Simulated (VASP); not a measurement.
# What goes wrong when AlP is relaxed with a bad input, part 2 of 2

Aim: see how common mistakes in a VASP relaxation show up, on AlP. The starting structure is a computed structure from the Materials Project. The first relaxation on each setting starts from this cell expanded by 3 % in volume.

VASP 6.6.1.

Results so far: reference 20.47 Å³ an atom; one electron too many 44.35 Å³ an atom; too few electronic steps 20.48 Å³ an atom.

### 5. Relaxation with a smearing far too wide

Level of this step: PBEsol; plane waves and PAW (P, Al) (VASP).

A slip made on purpose: a smearing far too wide. Against step 2 the input has SIGMA = 2 (also changed: NELM).

INCAR

```
SYSTEM = AlP
PREC = Accurate
ENCUT = 450
EDIFF = 1E-06
NELM = 60
ISMEAR = 0
SIGMA = 2
LREAL = .FALSE.
ALGO = Normal
GGA = PS
NBANDS = 10
LORBIT = 11
LWAVE = .FALSE.
LCHARG = .FALSE.
KPAR = 8
IBRION = 2
NSW = 50
ISIF = 3
EDIFFG = -0.006
```

POSCAR

```
AlP
1.0
    0.0000000000      2.7635793733      2.7635793733
    2.7635793733      0.0000000000      2.7635793733
    2.7635793733      2.7635793733      0.0000000000
P Al
1 1
Direct
    0.2500000000      0.2500000000      0.2500000000
    0.0000000000      0.0000000000      0.0000000000
```

KPOINTS

```
Automatic mesh
0
Gamma
8 8 8
0 0 0
```

PAW data sets: P and Al (PBE family, release 64).

Run with:

```
> mpirun -np 8 vasp_std
```

Output:

```text
[... set-up lines as in an earlier step ...]
 entering main loop
       N       E                     dE             d eps       ncg     rms          rms(c)
DAV:   1     0.899475339284E+01    0.89948E+01   -0.28404E+03   596   0.533E+02
DAV:   2    -0.106974715498E+02   -0.19692E+02   -0.18945E+02   764   0.838E+01
DAV:   3    -0.115012570172E+02   -0.80379E+00   -0.79985E+00   732   0.172E+01
DAV:   4    -0.115076361485E+02   -0.63791E-02   -0.63779E-02   730   0.184E+00
[...]
DAV:   9    -0.112210748691E+02    0.79490E-04   -0.64075E-04   652   0.140E-01    0.680E-02
DAV:  10    -0.112211027682E+02   -0.27899E-04   -0.50398E-05   674   0.404E-02    0.696E-03
DAV:  11    -0.112211035119E+02   -0.74367E-06   -0.42343E-06   698   0.111E-02
   1 F= -.11221104E+02 E0= -.10760323E+02  d E =-.112211E+02
[...]
N       E                     dE             d eps       ncg     rms          rms(c)
DAV:   1    -0.112353200809E+02   -0.14217E-01   -0.25838E-01   618   0.252E+00    0.553E-01
[...]
DAV:   4    -0.112246356101E+02    0.11078E-03   -0.18611E-04   630   0.793E-02    0.697E-02
DAV:   5    -0.112245942786E+02    0.41331E-04   -0.51492E-05   648   0.346E-02    0.302E-02
DAV:   6    -0.112245948021E+02   -0.52344E-06   -0.22997E-06   602   0.963E-03
   2 F= -.11224595E+02 E0= -.10779439E+02  d E =-.349129E-02
 trial-energy change:   -0.003491  1 .order   -0.003285   -0.011661    0.005091
 step:   0.7113(harm=  0.6961)  dis= 0.00000  next Energy=   -11.225325 (dE=-0.422E-02)
[...]
N       E                     dE             d eps       ncg     rms          rms(c)
DAV:   1    -0.112262296618E+02   -0.16354E-02   -0.21204E-02   622   0.715E-01    0.156E-01
DAV:   2    -0.112254833402E+02    0.74632E-03   -0.17381E-03   626   0.194E-01    0.828E-02
DAV:   3    -0.112253462325E+02    0.13711E-03   -0.49299E-04   674   0.999E-02    0.237E-02
DAV:   4    -0.112253344453E+02    0.11787E-04   -0.15687E-05   622   0.228E-02    0.189E-02
DAV:   5    -0.112253290381E+02    0.54072E-05   -0.42765E-06   650   0.996E-03    0.854E-03
DAV:   6    -0.112253287440E+02    0.29413E-06   -0.16120E-07   302   0.274E-03
   3 F= -.11225329E+02 E0= -.10775788E+02  d E =-.422523E-02
[...]
reached required accuracy - stopping structural energy minimisation
```

Wall time 5.2 s (8 MPI ranks of Intel Xeon Platinum 8488C (Sapphire Rapids), shared host); peak memory 1.3 GiB.

From OUTCAR (step 5):

```text
  Total        0.0012682      0.0012682      0.0012682      0.0000000     -0.0000000      0.0000000
  in kB        0.0491417      0.0491417      0.0491417      0.0000000     -0.0000000      0.0000000
  external PRESSURE =       0.0491417 kB  Pullay stress =       0.0000000 kB

 POSITION                                       TOTAL-FORCE (eV/Angst)
 -----------------------------------------------------------------------------------
      1.37227      1.37227      1.37227        -0.000000     -0.000000     -0.000000
     -0.00000      0.00000      0.00000         0.000000      0.000000      0.000000
 -----------------------------------------------------------------------------------
    total drift:                               -0.000000     -0.000000     -0.000000

  FREE ENERGIE OF THE ION-ELECTRON SYSTEM (eV)
  ---------------------------------------------------
  free  energy   TOTEN  =       -11.2253287440 eV

  energy  without entropy=      -10.3262467998  energy(sigma->0) =      -10.77578777

[... 2 parts as in an earlier step ...]

[... 2 further parts left out ...]
[key lines of the parts left out:]
E-fermi :   5.3914
```

With a smearing far too wide the cell ends at 20.673 Å³ an atom, +0.98 % from the reference; the bulk modulus is 77.7 GPa against 87.0 GPa.

### 6. Relaxation with a k mesh far too coarse

A slip made on purpose: a k mesh far too coarse. Against step 2 the input has a 2×2×2 mesh (also changed: NELM, NCORE and KPAR).

INCAR: that of step 5 with these lines changed.

```diff
@@ -6,3 +6,3 @@
 ISMEAR = 0
-SIGMA = 2
+SIGMA = 0.03
 LREAL = .FALSE.
@@ -14,3 +14,3 @@
 LCHARG = .FALSE.
-KPAR = 8
+NCORE = 8
 IBRION = 2
```

POSCAR is that of step 5.

KPOINTS

```
Automatic mesh
0
Gamma
2 2 2
0 0 0
```

Run with:

```
> mpirun -np 8 vasp_std
```

Output:

```text
[banner, memory and clock lines left out]
running    8 mpi-ranks, on    1 nodes
[...]
[... a notice as in an earlier step ...]

 [... a notice as in an earlier step ...]

 LDA part: xc-table for (Slater+PW92), standard interpolation
 POSCAR, INCAR and KPOINTS ok, starting setup
[...]
entering main loop
       N       E                     dE             d eps       ncg     rms          rms(c)
DAV:   1     0.103336262517E+02    0.10334E+02   -0.25994E+03    60   0.509E+02
DAV:   2    -0.938034146845E+01   -0.19714E+02   -0.17994E+02    98   0.874E+01
DAV:   3    -0.982820261509E+01   -0.44786E+00   -0.44758E+00    70   0.135E+01
DAV:   4    -0.983179026580E+01   -0.35877E-02   -0.35873E-02    94   0.146E+00
[...]
DAV:  11    -0.914949762701E+01   -0.43445E-04   -0.46081E-05    84   0.423E-02    0.119E-02
DAV:  12    -0.914950021452E+01   -0.25875E-05   -0.47187E-06    68   0.134E-02    0.552E-03
DAV:  13    -0.914950009098E+01    0.12353E-06   -0.10756E-07    50   0.206E-03
[...]
DAV:   7    -0.915886632389E+01   -0.13981E-05   -0.24253E-06    62   0.891E-03    0.782E-03
DAV:   8    -0.915886656135E+01   -0.23746E-06   -0.42949E-08    42   0.140E-03
   2 F= -.91588666E+01 E0= -.91588666E+01  d E =-.936647E-02
 trial-energy change:   -0.009366  1 .order   -0.010293   -0.048051    0.027466
 step:   0.6189(harm=  0.6363)  dis= 0.00000  next Energy=    -9.164151 (dE=-0.147E-01)
[...]
N       E                     dE             d eps       ncg     rms          rms(c)
DAV:   1    -0.917001902580E+01   -0.11153E-01   -0.14921E-01    60   0.188E+00    0.458E-01
DAV:   2    -0.916513407406E+01    0.48850E-02   -0.11794E-02    80   0.495E-01    0.240E-01
DAV:   3    -0.916415436628E+01    0.97971E-03   -0.29842E-03    60   0.241E-01    0.786E-02
DAV:   4    -0.916409467102E+01    0.59695E-04   -0.95574E-05    80   0.575E-02    0.670E-02
DAV:   5    -0.916407112779E+01    0.23543E-04   -0.34694E-05    64   0.293E-02    0.240E-02
DAV:   6    -0.916407249791E+01   -0.13701E-05   -0.20599E-06    62   0.892E-03    0.876E-03
DAV:   7    -0.916407308059E+01   -0.58269E-06   -0.38322E-07    62   0.355E-03
   3 F= -.91640731E+01 E0= -.91640731E+01  d E =-.145730E-01
[...]
reached required accuracy - stopping structural energy minimisation
```

Wall time 1.8 s (8 MPI ranks); peak memory 0.79 GiB.

OUTCAR, selected parts (step 6):

```text
  Total       -0.0000673     -0.0000673     -0.0000673      0.0000000     -0.0000000      0.0000000
  in kB       -0.0024647     -0.0024647     -0.0024647      0.0000000     -0.0000000      0.0000000
  external PRESSURE =      -0.0024647 kB  Pullay stress =       0.0000000 kB

 POSITION                                       TOTAL-FORCE (eV/Angst)
 -----------------------------------------------------------------------------------
      1.39860      1.39860      1.39860         0.000000     -0.000000      0.000000
      0.00000      0.00000      0.00000        -0.000000      0.000000     -0.000000
 -----------------------------------------------------------------------------------
    total drift:                               -0.000000     -0.000000     -0.000000

  FREE ENERGIE OF THE ION-ELECTRON SYSTEM (eV)
  ---------------------------------------------------
  free  energy   TOTEN  =        -9.1640730806 eV

  energy  without entropy=       -9.1640730806  energy(sigma->0) =       -9.16407308

[... 1 part as in an earlier step ...]

[... 3 further parts left out ...]
[key lines of the parts left out:]
E-fermi :   4.4320
```

With a k mesh far too coarse the cell ends at 21.886 Å³ an atom, +6.91 % from the reference; the bulk modulus is 79.2 GPa against 87.0 GPa.

### 7. Comparison

| run | volume (Å³/atom) | change (%) | bulk modulus (GPa) | pressure left (GPa) | core minutes |
| --- | --- | --- | --- | --- | --- |
| reference | 20.472 | - | 87.0 | 0.0 | 1.73 |
| one electron too many | 44.351 | 116.65 | - | 0.0 | 1.31 |
| too few electronic steps | 20.478 | 0.03 | - | -0.02 | 2.48 |
| a smearing far too wide | 20.673 | 0.98 | 77.7 | 0.0 | 0.693 |
| a k mesh far too coarse | 21.886 | 6.91 | 79.2 | 0.0 | 0.24 |

Core minutes are wall time times ranks, summed over the relaxations behind a row (those for a bulk modulus apart), on shared hosts.

### 8. Results

```yaml
volume_of_the_reference: 20.47 Å³/atom
volume_against_the_reference_one_electron_too_many: +116.65 %
volume_against_the_reference_too_few_electronic_steps: +0.03 %
volume_against_the_reference_a_smearing_far_too_wide: +0.98 %
volume_against_the_reference_a_k_mesh_far_too_coarse: +6.91 %
```

What this shows: Finished, but with signs in the output that stand out against the reference: one electron too many, with the volume changed by +116.6 % (signs: a warning on the charge density and 31.9 GPa at the first ionic step (of the first relaxations, not shown; reference: -2.5 GPa)); too few electronic steps, with the volume changed by less than 0.1 % (signs: warnings that the electronic loop ran out of cycles, 15.1 GPa at the first ionic step (of the first relaxations, not shown; reference: -2.5 GPa) and an energy that rises by up to 0.6 eV an atom on the way); a smearing far too wide, with the volume changed by +1.0 % (signs: a large entropy term in the energy); a k mesh far too coarse, with the volume changed by +6.9 % (signs: 3.1 GPa at the first ionic step (of the first relaxations, not shown; reference: -2.5 GPa)). The reference was restarted once and the runs with a slip weren't, so their cells may not have settled fully. Further runs on this material are not shown.

[Lines on the potential files, build, host, timing and source positions are cut from VASP's logs without a mark.]

[Logs are printed without paths, hosts, clocks, repeated set-up lines and the standing remarks that a program may print on its own settings, such as how far it seeks lower states.]

[Hosts, paths, dates, database ids (printed as entryN), source tags and the programs' standing remarks are cut or masked in the printed files.]
